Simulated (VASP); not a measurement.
# VF3 (R-3c) in VASP: single point with r2SCAN+U

Aim: the single point of VF3 with r2SCAN+U.

Everything below comes from runs of VASP 6.6.1. Logs are shortened: lines on timing, memory, paths and dates and some standing lists are left out, and cuts for length are marked.

## (1) The cell of the first run

It takes space group R-3c (No. 167, trigonal). Conventional cell: a = 5.137 Å, b = 5.137 Å, c = 13.356 Å, α = 90.00°, β = 90.00°, γ = 120.00°. Within 2.6 Å of V (site symmetry -3) lie 6 F at 1.92 Å. Within 2.6 Å of F (site symmetry 2) lie 2 V at 1.92 Å.

## (2) Single point, r2SCAN+U, collinear spin, antiferromagnetic start

File POSCAR:

```
VF3
1.0
    2.5682764000      1.4827920000      4.4520733500
   -2.5682764000      1.4827920000      4.4520733500
    0.0000000000     -2.9655939300      4.4520733500
V F
2 6
Direct
    0.0000000000      0.0000000000      0.0000000000
    0.5000000000      0.5000000000      0.5000000000
    0.6501000000      0.8499000000      0.2500000000
    0.2500000000      0.6501000000      0.8499000000
    0.8499000000      0.2500000000      0.6501000000
    0.3499000000      0.1501000000      0.7500000000
    0.7500000000      0.3499000000      0.1501000000
    0.1501000000      0.7500000000      0.3499000000
```

File INCAR.step1:

```
ALGO     = Normal         # electronic algorithm
EDIFF    = 1E-4           # SCF threshold, eV
ENCUT    = 520            # plane-wave cutoff, eV
GGA      = PE             # functional
ISMEAR   = -1             # smearing method
ISPIN    = 2              # spin polarisation
LASPH    = T              # aspherical terms in the spheres
LCHARG   = F              # write CHGCAR
LDAU     = T              # DFT+U
LDAUJ    = 0 0          
LDAUL    = 2 -1           # shell
LDAUTYPE = 2            
LDAUU    = 6.32 0         # U, eV
LMAXMIX  = 4              # l up to which the mixer works
LREAL    = F              # projectors in reciprocal space
LWAVE    = T              # write WAVECAR
MAGMOM   = 2 -2 0 0 0 0 0 0 # initial moments
NBANDS   = 48             # bands
NELM     = 150            # most SCF steps
PREC     = Accurate       # precision mode
SIGMA    = 0.1            # smearing width, eV
```

File INCAR.step2:

```
ALGO     = Normal         # electronic algorithm
EDIFF    = 1E-6           # SCF threshold, eV
ENCUT    = 520            # plane-wave cutoff, eV
ISIF     = 2              # what is computed and relaxed
ISMEAR   = -1             # smearing method
ISPIN    = 2              # spin polarisation
ISTART   = 1            
LASPH    = T              # aspherical terms in the spheres
LCHARG   = F              # write CHGCAR
LDAU     = T              # DFT+U
LDAUJ    = 0 0          
LDAUL    = 2 -1           # shell
LDAUPRINT= 1            
LDAUTYPE = 2            
LDAUU    = 6.32 0         # U, eV
LMAXMIX  = 4              # l up to which the mixer works
LMIXTAU  = T            
LORBIT   = 11             # projections on sites
LREAL    = F              # projectors in reciprocal space
LWAVE    = F              # write WAVECAR
MAGMOM   = 2 -2 0 0 0 0 0 0 # initial moments
METAGGA  = R2SCAN         # meta-GGA
NBANDS   = 48             # bands
NELM     = 150            # most SCF steps
PREC     = Accurate       # precision mode
SIGMA    = 0.1            # smearing width, eV
```

File KPOINTS:

```
k-points
0
Gamma
  5 5 5
```

Potentials or basis: VASP PAW PBE potentials, release 64 (V_sv, F).

The run is started by

```
$ cat potpaw_PBE.64/V_sv/POTCAR potpaw_PBE.64/F/POTCAR > POTCAR
$ cp INCAR.step1 INCAR
$ mpirun -np 1 vasp_std > vasp.out
$ cp INCAR.step2 INCAR
$ mpirun -np 1 vasp_std > vasp.out
```

OUTCAR:

```text
EDIFF = 1E-6
   ENCUT = 520
   ISIF = 2
   ISMEAR = -1
   ISPIN = 2
   ISTART = 1
   LASPH = T
   LORBIT = 11
   LREAL = F
   METAGGA = R2SCAN
   NELM = 150
   PREC = Accurate

 ion  position               nearest neighbor table
   1  0.000  0.000  0.000-   3 1.92   6 1.92   4 1.92   7 1.92   5 1.92   8 1.92
   2  0.500  0.500  0.500-   3 1.92   6 1.92   5 1.92   8 1.92   7 1.92   4 1.92
   3  0.650  0.850  0.250-   1 1.92   2 1.92
   4  0.250  0.650  0.850-   1 1.92   2 1.92
   5  0.850  0.250  0.650-   2 1.92   1 1.92
   6  0.350  0.150  0.750-   1 1.92   2 1.92
   7  0.750  0.350  0.150-   1 1.92   2 1.92
   8  0.150  0.750  0.350-   2 1.92   1 1.92

  LATTYP: Found a trigonal (rhomboedric) cell.
 ALAT       =     5.3493619148
 COS(alpha) =     0.5389908397

  Lattice vectors:

 A1 = (   2.5682764000,   1.4827920000,   4.4520733500)
 A2 = (  -2.5682764000,   1.4827920000,   4.4520733500)
 A3 = (   0.0000000000,  -2.9655939300,   4.4520733500)

Analysis of symmetry for initial positions (statically):
=====================================================================
 Subroutine PRICEL returns:
 Original cell was already a primitive cell.

 Routine SETGRP: Setting up the symmetry group for a
 trigonal (rhombohedral) supercell.

 Subroutine GETGRP returns: Found 12 space group operations
 (whereof  6 operations were pure point group operations)
 out of a pool of 12 trial point group operations.

The static configuration has the point symmetry S_6 .
 The point group associated with its full space group is D_3d.

Analysis of symmetry for dynamics (positions and initial velocities):
=====================================================================
 Subroutine PRICEL returns:
 Original cell was already a primitive cell.

 Routine SETGRP: Setting up the symmetry group for a
 trigonal (rhombohedral) supercell.

 Subroutine GETGRP returns: Found 12 space group operations
 (whereof  6 operations were pure point group operations)
 out of a pool of 12 trial point group operations.

The dynamic configuration has the point symmetry S_6 .
 The point group associated with its full space group is D_3d.

Analysis of structural, dynamic, and magnetic symmetry:
=====================================================================
 Subroutine PRICEL returns:
 Original cell was already a primitive cell.

[... 224 lines left out ...]

 Free energy of the ion-electron system (eV)
  ---------------------------------------------------
  ext. energy  EPLUGINS =         0.00000000
  ---------------------------------------------------
  free energy    TOTEN  =       -67.42041052 eV

  energy without entropy =      -67.42041052  energy(sigma->0) =      -67.42041052

 E-fermi :   1.7139     XC(G=0): -10.1059

 val. band max:       -0.8004077006   @ k =  -0.4000  -0.4000   0.2000
 cond. band min:       4.5564663993   @ k =   0.0000   0.0000   0.0000
 fundamental gap:      5.3568741000
 Fermi energy:         1.7138639998

 spin component 1

 k-point     1 :       0.0000    0.0000    0.0000
  band No.  band energies     occupation
      1     -66.9071      1.00000
      2     -64.6124      1.00000
      3     -39.7785      1.00000
      4     -39.6643      1.00000
      5     -39.6643      1.00000
      6     -37.9554      1.00000
[... 920 lines left out ...]
     45      12.9834      0.00000
     46      14.1308      0.00000
 Fermi energy:         1.7138639998

 spin component 2

 k-point     1 :       0.0000    0.0000    0.0000
  band No.  band energies     occupation
      1     -66.9071      1.00000
      2     -64.6124      1.00000
      3     -39.7785      1.00000
      4     -39.6643      1.00000
      5     -39.6643      1.00000
      6     -37.9554      1.00000
[... 920 lines left out ...]
     45      12.9834      0.00000
     46      14.1308      0.00000
 [bands above 46 left out]

------------------------ aborting loop because EDIFF is reached ----------------------------------------

  FORCE on cell =-STRESS in cart. coord.  units (eV):
  Direction    XX          YY          ZZ          XY          YZ          ZX
  --------------------------------------------------------------------------------------
  -------------------------------------------------------------------------------------
  Total        7.7790495      7.7790520      7.5806548     -0.0000000     -0.0000056      0.0000000
  in kB      122.5181947    122.5182342    119.3935258     -0.0000000     -0.0000888      0.0000000
  external PRESSURE =     121.4766516 kB  Pullay stress =       0.0000000 kB

 VOLUME and BASIS-vectors are now :
 -----------------------------------------------------------------------------
  energy-cutoff  :      520.00
  volume of cell :      101.73
      direct lattice vectors                 reciprocal lattice vectors
     2.568276400  1.482792000  4.452073350     0.194683096  0.112400320  0.074871566
    -2.568276400  1.482792000  4.452073350    -0.194683096  0.112400320  0.074871566
     0.000000000 -2.965593930  4.452073350     0.000000000 -0.224800639  0.074871316

 POSITION                                       TOTAL-FORCE (eV/Angst)
 -----------------------------------------------------------------------------------
      0.00000      0.00000      0.00000         0.000000      0.000000      0.000000
      0.00000     -0.00000      6.67811        -0.000000      0.000000      0.000000
     -0.51314      1.48279      7.79113        -0.539052      0.000000      0.000000
     -1.02757     -1.18580      7.79113         0.269526     -0.466832      0.000000
      1.54071     -0.29701      7.79113         0.269526      0.466832      0.000000
      0.51314     -1.48280      5.56509         0.539052      0.000000     -0.000000
      1.02757      1.18579      5.56509        -0.269526      0.466832      0.000000
     -1.54071      0.29700      5.56509        -0.269526     -0.466832      0.000000
 -----------------------------------------------------------------------------------
    total drift:                               -0.000000      0.000000      0.000000

  FREE ENERGIE OF THE ION-ELECTRON SYSTEM (eV)
  ---------------------------------------------------
  free  energy   TOTEN  =       -67.4204105178 eV

  energy  without entropy=      -67.4204105178  energy(sigma->0) =      -67.42041052

 total charge

# of ion       s       p       d       tot
------------------------------------------
    1        2.205   6.234   2.705  11.143
    2        2.205   6.234   2.705  11.143
    3        1.741   4.447   0.000   6.188
    4        1.741   4.447   0.000   6.188
    5        1.741   4.447   0.000   6.188
    6        1.741   4.447   0.000   6.188
    7        1.741   4.447   0.000   6.188
    8        1.741   4.447   0.000   6.188
--------------------------------------------------
tot         14.856  39.149   5.409  59.413

 magnetization (x)

# of ion       s       p       d       tot
------------------------------------------
    1        0.012   0.012   1.892   1.916
    2       -0.012  -0.012  -1.892  -1.916
    3        0.000   0.000   0.000   0.000
    4        0.000   0.000   0.000   0.000
    5        0.000   0.000   0.000   0.000
    6        0.000   0.000   0.000   0.000
    7        0.000   0.000   0.000   0.000
    8        0.000   0.000   0.000   0.000
--------------------------------------------------
tot          0.000   0.000   0.000   0.000
```

OUTCAR.step1:

```text
EDIFF = 1E-4
   ENCUT = 520
   GGA = PE
   ISMEAR = -1
   ISPIN = 2
[... 2127 lines left out ...]
      1.54071     -0.29701      7.79113         0.297683      0.515602      0.000000
      0.51314     -1.48280      5.56509         0.595365      0.000000     -0.000000
      1.02757      1.18579      5.56509        -0.297683      0.515602      0.000000
     -1.54071      0.29700      5.56509        -0.297683     -0.515602      0.000000
 -----------------------------------------------------------------------------------
    total drift:                               -0.000000      0.000000      0.000000

  FREE ENERGIE OF THE ION-ELECTRON SYSTEM (eV)
  ---------------------------------------------------
  free  energy   TOTEN  =       -45.6125947901 eV

  energy  without entropy=      -45.6125947896  energy(sigma->0) =      -45.61259479
```

Wall time 21 min (1 thread of Intel Xeon 8259CL, shared host); peak memory 0.39 GiB.

Results:

```
Free energy                                           : -67.4204 eV
Pressure                                              : 12.1 GPa
Largest force                                         : 0.539 eV/Å
Band gap on the k mesh                                : 5.36 eV (least direct gap 5.56 eV)
Net moment                                            : 0.00 μB per cell
Site moments                                          : V +1.92, -1.92; F +0.00 μB
Valence electrons inside the program's atomic spheres : V 11.14; F 6.19
```

Forces in eV/Å, atoms in the order of the input:
```
V    0.000  0.000  0.000
V    0.000  0.000  0.000
F   -0.539  0.000  0.000
F    0.270 -0.467  0.000
F    0.270  0.467  0.000
F    0.539  0.000  0.000
F   -0.270  0.467  0.000
F   -0.270 -0.467  0.000
```

Eigenvalues of the final occupation matrices:
```csv
site,spin,trace,eigenvalues
site 1 d,1,2.31,0.05 0.17 0.17 0.96 0.96
site 1 d,2,0.42,0.03 0.03 0.04 0.15 0.15
site 2 d,1,0.42,0.03 0.03 0.04 0.15 0.15
site 2 d,2,2.31,0.05 0.17 0.17 0.96 0.96
```

Caveat: the cell stands under pressure; the PAW data sets were made with another functional, which shifts forces and pressure a little. The state reached can hang on the start; a lower one may exist.
